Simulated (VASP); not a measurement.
# LiInPt (P-6m2) in VASP: single point with PBEsol

Aim: the single point of LiInPt with PBEsol.

Program: VASP 6.6.1. These are calculated values, not measurements. Logs are shortened: lines on timing, memory, paths and dates and some standing lists are left out, and cuts for length are marked.

## 1. The cell of the first run

The structure is hexagonal, space group P-6m2 (No. 187). Conventional cell: a = 4.463 Å, b = 4.463 Å, c = 2.970 Å, α = 90.00°, β = 90.00°, γ = 120.00°. Within 3.4 Å of Li (site symmetry -6m2) lie 3 Pt at 2.58 Å and 2 Li at 2.97 Å and 6 In at 2.97 Å. Within 3.9 Å of In (site symmetry -6m2) lie 2 In at 2.97 Å and 6 Pt at 2.97 Å and 6 Li at 2.97 Å. Within 3.4 Å of Pt (site symmetry -6m2) lie 3 Li at 2.58 Å and 2 Pt at 2.97 Å and 6 In at 2.97 Å.

## 2. Single point, PBEsol (Ir replaced by Pt, lengths x 0.993, strained)

File INCAR:

```
SYSTEM = LiInPt
  ALGO = Normal
  EDIFF = 1E-7
  ENCUT = 520
  GGA = PS
  ISIF = 2
  ISMEAR = 0
  LASPH = .True.
  LCHARG = .False.
  LREAL = .False.
  LWAVE = .False.
  NBANDS = 20
  NELM = 60
  PREC = Accurate
  SIGMA = 0.1
```

File KPOINTS:

```
k-points
0
Gamma
  6 6 6
  0 0 0
```

File POSCAR:

```
LiInPt
1.0
    4.4631429587      0.0000000000      0.0000000000
   -2.2315714793      3.8651951829      0.0000000000
    0.0000000000      0.0000000000      2.9703952697
Li In Pt
1 1 1
Direct
    0.0000000000      0.0000000000      0.0000000000
    0.3333333300      0.6666666700      0.5000000000
    0.6666666700      0.3333333300      0.0000000000
```

Potentials or basis: VASP PAW PBE potentials, release 64 (Li_sv, In_d, Pt).

The run is started by

```console
> cat potpaw_PBE.64/Li_sv/POTCAR potpaw_PBE.64/In_d/POTCAR potpaw_PBE.64/Pt/POTCAR > POTCAR
> mpirun -np 1 vasp_std > vasp.out
```

OUTCAR:

```text
SYSTEM = LiInPt
   EDIFF = 1E-7
   ENCUT = 520
   GGA = PS
   ISIF = 2
   ISMEAR = 0
   LASPH = .True.
   LREAL = .False.
   NELM = 60
   PREC = Accurate

 ion  position               nearest neighbor table
   1  0.000  0.000  0.000-   3 2.58   3 2.58   3 2.58   2 2.97   2 2.97   2 2.97   2 2.97   2 2.97
                             2 2.97
   2  0.333  0.667  0.500-   3 2.97   3 2.97   1 2.97   1 2.97   3 2.97   3 2.97   1 2.97   1 2.97
                             1 2.97   1 2.97   3 2.97   3 2.97
   3  0.667  0.333  0.000-   1 2.58   1 2.58   1 2.58   2 2.97   2 2.97   2 2.97   2 2.97   2 2.97
                             2 2.97

  LATTYP: Found a hexagonal cell.
 ALAT       =     4.4631429587
 C/A-ratio  =     0.6655389032

  Lattice vectors:

 A1 = (   4.4631429587,   0.0000000000,   0.0000000000)
 A2 = (  -2.2315714793,   3.8651951829,   0.0000000000)
 A3 = (   0.0000000000,   0.0000000000,   2.9703952697)

Analysis of symmetry for initial positions (statically):
=====================================================================
 Subroutine PRICEL returns:
 Original cell was already a primitive cell.

 Routine SETGRP: Setting up the symmetry group for a
 hexagonal supercell.

 Subroutine GETGRP returns: Found 12 space group operations
 (whereof 12 operations were pure point group operations)
 out of a pool of 24 trial point group operations.

The static configuration has the point symmetry D_3h.

Analysis of symmetry for dynamics (positions and initial velocities):
=====================================================================
 Subroutine PRICEL returns:
 Original cell was already a primitive cell.

 Routine SETGRP: Setting up the symmetry group for a
 hexagonal supercell.

 Subroutine GETGRP returns: Found 12 space group operations
 (whereof 12 operations were pure point group operations)
 out of a pool of 24 trial point group operations.

The dynamic configuration has the point symmetry D_3h.

 Subroutine INISYM returns: Found 12 space group operations
 (whereof 12 operations are pure point group operations),
 and found     1 'primitive' translations

----------------------------------------------------------------------------------------

                                     Primitive cell

  volume of cell :      51.2420

  direct lattice vectors                    reciprocal lattice vectors
     4.463142959  0.000000000  0.000000000     0.224057354  0.129359573  0.000000000
    -2.231571479  3.865195183  0.000000000     0.000000000  0.258719147  0.000000000
     0.000000000  0.000000000  2.970395270     0.000000000  0.000000000  0.336655532

  length of vectors
     4.463142959  4.463142959  2.970395270     0.258719147  0.258719147  0.336655532

  position of ions in fractional coordinates (direct lattice)
     0.000000000  0.000000000  0.000000000
     0.333333330  0.666666670  0.500000000
     0.666666670  0.333333330  0.000000000

  ion indices of the primitive-cell ions
   primitive index   ion index
                 1           1
                 2           2
                 3           3

----------------------------------------------------------------------------------------

 KPOINTS: k-points

Automatic generation of k-mesh.
 Grid dimensions read from file:
 generate k-points for:    6    6    6

 Generating k-lattice:

  Cartesian coordinates                     Fractional coordinates (reciprocal lattice)
     0.037342892  0.021559929  0.000000000     0.166666667  0.000000000  0.000000000
     0.000000000  0.043119858  0.000000000     0.000000000  0.166666667  0.000000000
     0.000000000  0.000000000  0.056109255     0.000000000  0.000000000  0.166666667

  Length of vectors
     0.043119858  0.043119858  0.056109255

  Shift w.r.t. Gamma in fractional coordinates (k-lattice)
     0.000000000  0.000000000  0.000000000

 Subroutine IBZKPT returns following result:
 ===========================================

 Found     28 irreducible k-points:

 Following reciprocal coordinates:
            Coordinates               Weight
  0.000000  0.000000  0.000000      1.000000
  0.166667 -0.000000  0.000000      6.000000
  0.333333  0.000000  0.000000      6.000000
  0.500000 -0.000000  0.000000      3.000000
  0.166667  0.166667  0.000000      6.000000
  0.333333  0.166667  0.000000     12.000000
[... 16 lines left out ...]
  0.166667 -0.000000  0.500000      6.000000
  0.333333  0.000000  0.500000      6.000000
 [... further k-points ...]
   k-points           NKPTS =     28   k-points in BZ     NKDIM =     28   number of bands    NBANDS=     20
   number of dos      NEDOS =    301   number of ions     NIONS =      3
   total plane-waves  NPLWV =  31104
   dimension x,y,z NGX =    36 NGY =   36 NGZ =   24
   dimension x,y,z NGXF=    72 NGYF=   72 NGZF=   48
   ions per type =               1   1   1
   NGX,Y,Z   is equivalent  to a cutoff of  13.41, 13.41, 13.43 a.u.
   NGXF,Y,Z  is equivalent  to a cutoff of  26.82, 26.82, 26.86 a.u.
 SYSTEM =  LiInPt
   PREC   = accura    normal or accurate (medium, high low for compatibility)
   ISTART =      0    job   : 0-new  1-cont  2-samecut
   ICHARG =      2    charge: 1-file 2-atom 10-const
   ISPIN  =      1    spin polarized calculation?
   LNONCOLLINEAR =      F non collinear calculations
   LSORBIT =      F    spin-orbit coupling
   LASPH  =      T    aspherical Exc in radial PAW
   ENCUT  =  520.0 eV  38.22 Ry    6.18 a.u.   8.30  8.30  5.52*2*pi/ulx,y,z
   NELM   =     60;   NELMIN=  2; NELMDL= -5     # of ELM steps
   EDIFF  = 0.1E-06   stopping-criterion for ELM
   LREAL  =      F    real-space projection
   EDIFFG = 0.1E-05   stopping-criterion for IOM
   NSW    =      0    number of steps for IOM
   IBRION =     -1    ionic relax: 0-MD 1-quasi-New 2-CG
   NFREE  =      0    steps in history (QN), initial steepest desc. (CG)
   ISIF   =      2    stress and relaxation
   ISYM   =      2    0-nonsym 1-usesym 2-fastsym
   POTIM  = 0.5000    time-step for ionic-motion
   TEBEG  =    0.0;   TEEND  =   0.0 temperature during run
   PSTRESS=    0.0 pullay stress
   NELECT =      26.0000    total number of electrons
   NUPDOWN=      -1.0000    fix difference up-down
   EMIN   =  10.00;   EMAX   =-10.00  energy-range for DOS
   EFERMI =   0.00;   METHOD = LEGACY
   ISMEAR =     0;   SIGMA  =   0.10  broadening in eV -4-tet -1-fermi 0-gaus
   EFERMI_NEDOS =   21; number of points for ismear=-14 and -15
   IALGO  =     38    algorithm
   IMIX   =      4    mixing-type and parameters
     AMIX     =   0.40;   BMIX     =  1.00
     AMIX_MAG =   1.60;   BMIX_MAG =  1.00
  volume/ion in A,a.u.               =      17.08       115.27
  Fermi-wavevector in a.u.,A,eV,Ry     =   1.305741  2.467493 23.197392  1.704960
  Thomas-Fermi vector in A             =   2.436590
   LORBIT       =      0    0 simple, 1 ext, 2 COOP (PROOUT), +10 PAW based schemes
   GGA     = PS    functional components
   LHFCALC =     F    Hartree Fock is set to
   AEXX    =    0.0000 exact exchange contribution
   IVDW    =     0    specifies the selected vdW correction
   LEPSILON=     F    determine dielectric tensor
   LRPA    =     F    only Hartree local field effects (RPA)
 non-spin polarized calculation
 Gauss-broadening in eV      SIGMA  =   0.10
  energy-cutoff  :      520.00
  volume of cell :       51.24
 maximum number of plane-waves:      1395
 NGX is ok and might be reduce to    36
   NGX = 17   NGY = 17   NGZ = 11

 number of electron      26.0000010 magnetization

 Free energy of the ion-electron system (eV)
  ---------------------------------------------------
  ext. energy  EPLUGINS =         0.00000000
  ---------------------------------------------------
  free energy    TOTEN  =       -13.36942501 eV

  energy without entropy =      -13.36634954  energy(sigma->0) =      -13.36788727

 E-fermi :   7.3832     XC(G=0): -11.0859

 val. band max:        7.3568959106   @ k =   0.1667  -0.0000   0.0000
 cond. band min:       7.5148141678   @ k =   0.1667   0.1667   0.5000
 fundamental gap:      0.1579182572
 Fermi energy:         7.3831611203

 k-point     1 :       0.0000    0.0000    0.0000
  band No.  band energies     occupation
      1     -37.6463      2.00000
      2      -7.3869      2.00000
      3      -6.9421      2.00000
      4      -6.9421      2.00000
      5      -6.7893      2.00000
      6      -6.7893      2.00000
[... 12 lines left out ...]
     19      15.0134      0.00000
     20      21.4765      0.00000

 k-point     2 :       0.1667   -0.0000    0.0000
  band No.  band energies     occupation
      1     -37.6461      2.00000
      2      -7.3838      2.00000
      3      -6.9478      2.00000
      4      -6.9350      2.00000
      5      -6.7903      2.00000
      6      -6.7897      2.00000
[... 12 lines left out ...]
     19      15.4710      0.00000
     20      21.1872      0.00000

 k-point     3 :       0.3333    0.0000    0.0000
  band No.  band energies     occupation
      1     -37.6460      2.00000
      2      -7.3777      2.00000
      3      -6.9591      2.00000
      4      -6.9210      2.00000
      5      -6.7923      2.00000
      6      -6.7907      2.00000
[... 12 lines left out ...]
     19      18.5151      0.00000
     20      20.3891      0.00000

 k-point     4 :       0.5000   -0.0000    0.0000
  band No.  band energies     occupation
      1     -37.6458      2.00000
      2      -7.3748      2.00000
      3      -6.9646      2.00000
      4      -6.9139      2.00000
      5      -6.7933      2.00000
      6      -6.7911      2.00000
[... 12 lines left out ...]
     19      18.4869      0.00000
     20      18.9944      0.00000

 k-point     5 :       0.1667    0.1667    0.0000
  band No.  band energies     occupation
      1     -37.6460      2.00000
      2      -7.3792      2.00000
      3      -6.9532      2.00000
      4      -6.9277      2.00000
      5      -6.7930      2.00000
      6      -6.7892      2.00000
[... 12 lines left out ...]
     19      17.4762      0.00000
     20      20.7571      0.00000
[... 353 lines left out ...]
      6      -6.8053      2.00000
[... 12 lines left out ...]
     19      16.1295      0.00000
     20      17.7269      0.00000

 k-point    22 :       0.0000    0.0000    0.5000
  band No.  band energies     occupation
      1     -37.6366      2.00000
      2      -7.1383      2.00000
      3      -7.1383      2.00000
      4      -6.9126      2.00000
      5      -6.9126      2.00000
      6      -6.6388      2.00000
[... 12 lines left out ...]
     19      13.8371      0.00000
     20      14.5208      0.00000

 k-point    23 :       0.1667   -0.0000    0.5000
  band No.  band energies     occupation
      1     -37.6366      2.00000
      2      -7.1433      2.00000
      3      -7.1365      2.00000
      4      -6.9081      2.00000
      5      -6.9027      2.00000
      6      -6.6336      2.00000
[... 12 lines left out ...]
     19      14.4017      0.00000
     20      16.0697      0.00000

 k-point    24 :       0.3333    0.0000    0.5000
  band No.  band energies     occupation
      1     -37.6363      2.00000
      2      -7.1535      2.00000
      3      -7.1330      2.00000
      4      -6.8989      2.00000
      5      -6.8827      2.00000
      6      -6.6229      2.00000
[... 12 lines left out ...]
     19      14.8214      0.00000
     20      18.7528      0.00000

 [... further k-points ...]
[... 5 lines left out ...]
  --------------------------------------------------------------------------------------
  -------------------------------------------------------------------------------------
  Total       -1.9100547     -1.9100547     -3.4193208     -0.0000000      0.0000000      0.0000000
  in kB      -59.7213908    -59.7213908   -106.9113854     -0.0000000      0.0000000      0.0000000
  external PRESSURE =     -75.4513890 kB  Pullay stress =       0.0000000 kB

 VOLUME and BASIS-vectors are now :
 -----------------------------------------------------------------------------
  energy-cutoff  :      520.00
  volume of cell :       51.24
      direct lattice vectors                 reciprocal lattice vectors
     4.463142959  0.000000000  0.000000000     0.224057354  0.129359573  0.000000000
    -2.231571479  3.865195183  0.000000000     0.000000000  0.258719147  0.000000000
     0.000000000  0.000000000  2.970395270     0.000000000  0.000000000  0.336655532

 POSITION                                       TOTAL-FORCE (eV/Angst)
 -----------------------------------------------------------------------------------
      0.00000      0.00000      0.00000         0.000000     -0.000000      0.000000
     -0.00000      2.57680      1.48520        -0.000000      0.000000      0.000000
      2.23157      1.28840      0.00000        -0.000000      0.000000      0.000000
 -----------------------------------------------------------------------------------
    total drift:                                0.000002     -0.000001      0.000000

  FREE ENERGIE OF THE ION-ELECTRON SYSTEM (eV)
  ---------------------------------------------------
  free  energy   TOTEN  =       -13.3694250079 eV

  energy  without entropy=      -13.3663495373  energy(sigma->0) =      -13.36788727
```

Run time: 12 s. Hardware: 1 thread of Intel Xeon 6975P-C (Granite Rapids), shared host; peak memory 0.19 GiB.

What came out:

```
Free energy            : -13.3694 eV
Band gap on the k mesh : zero (band 13 reaches 10.38 eV, above the bottom of band 14 at 5.79 eV)
```

Caveat: the cell differs from its parent crystal (Ir replaced by Pt, lengths x 0.993, strained); the cutoff is under 1.25 times the usual one of these potentials, so pressure, stress and relaxed cells hold a basis-set (Pulay) error; the PAW data sets were made with another functional, which shifts forces and pressure a little; spin-orbit coupling is left out, which moves the levels of the heavy elements.
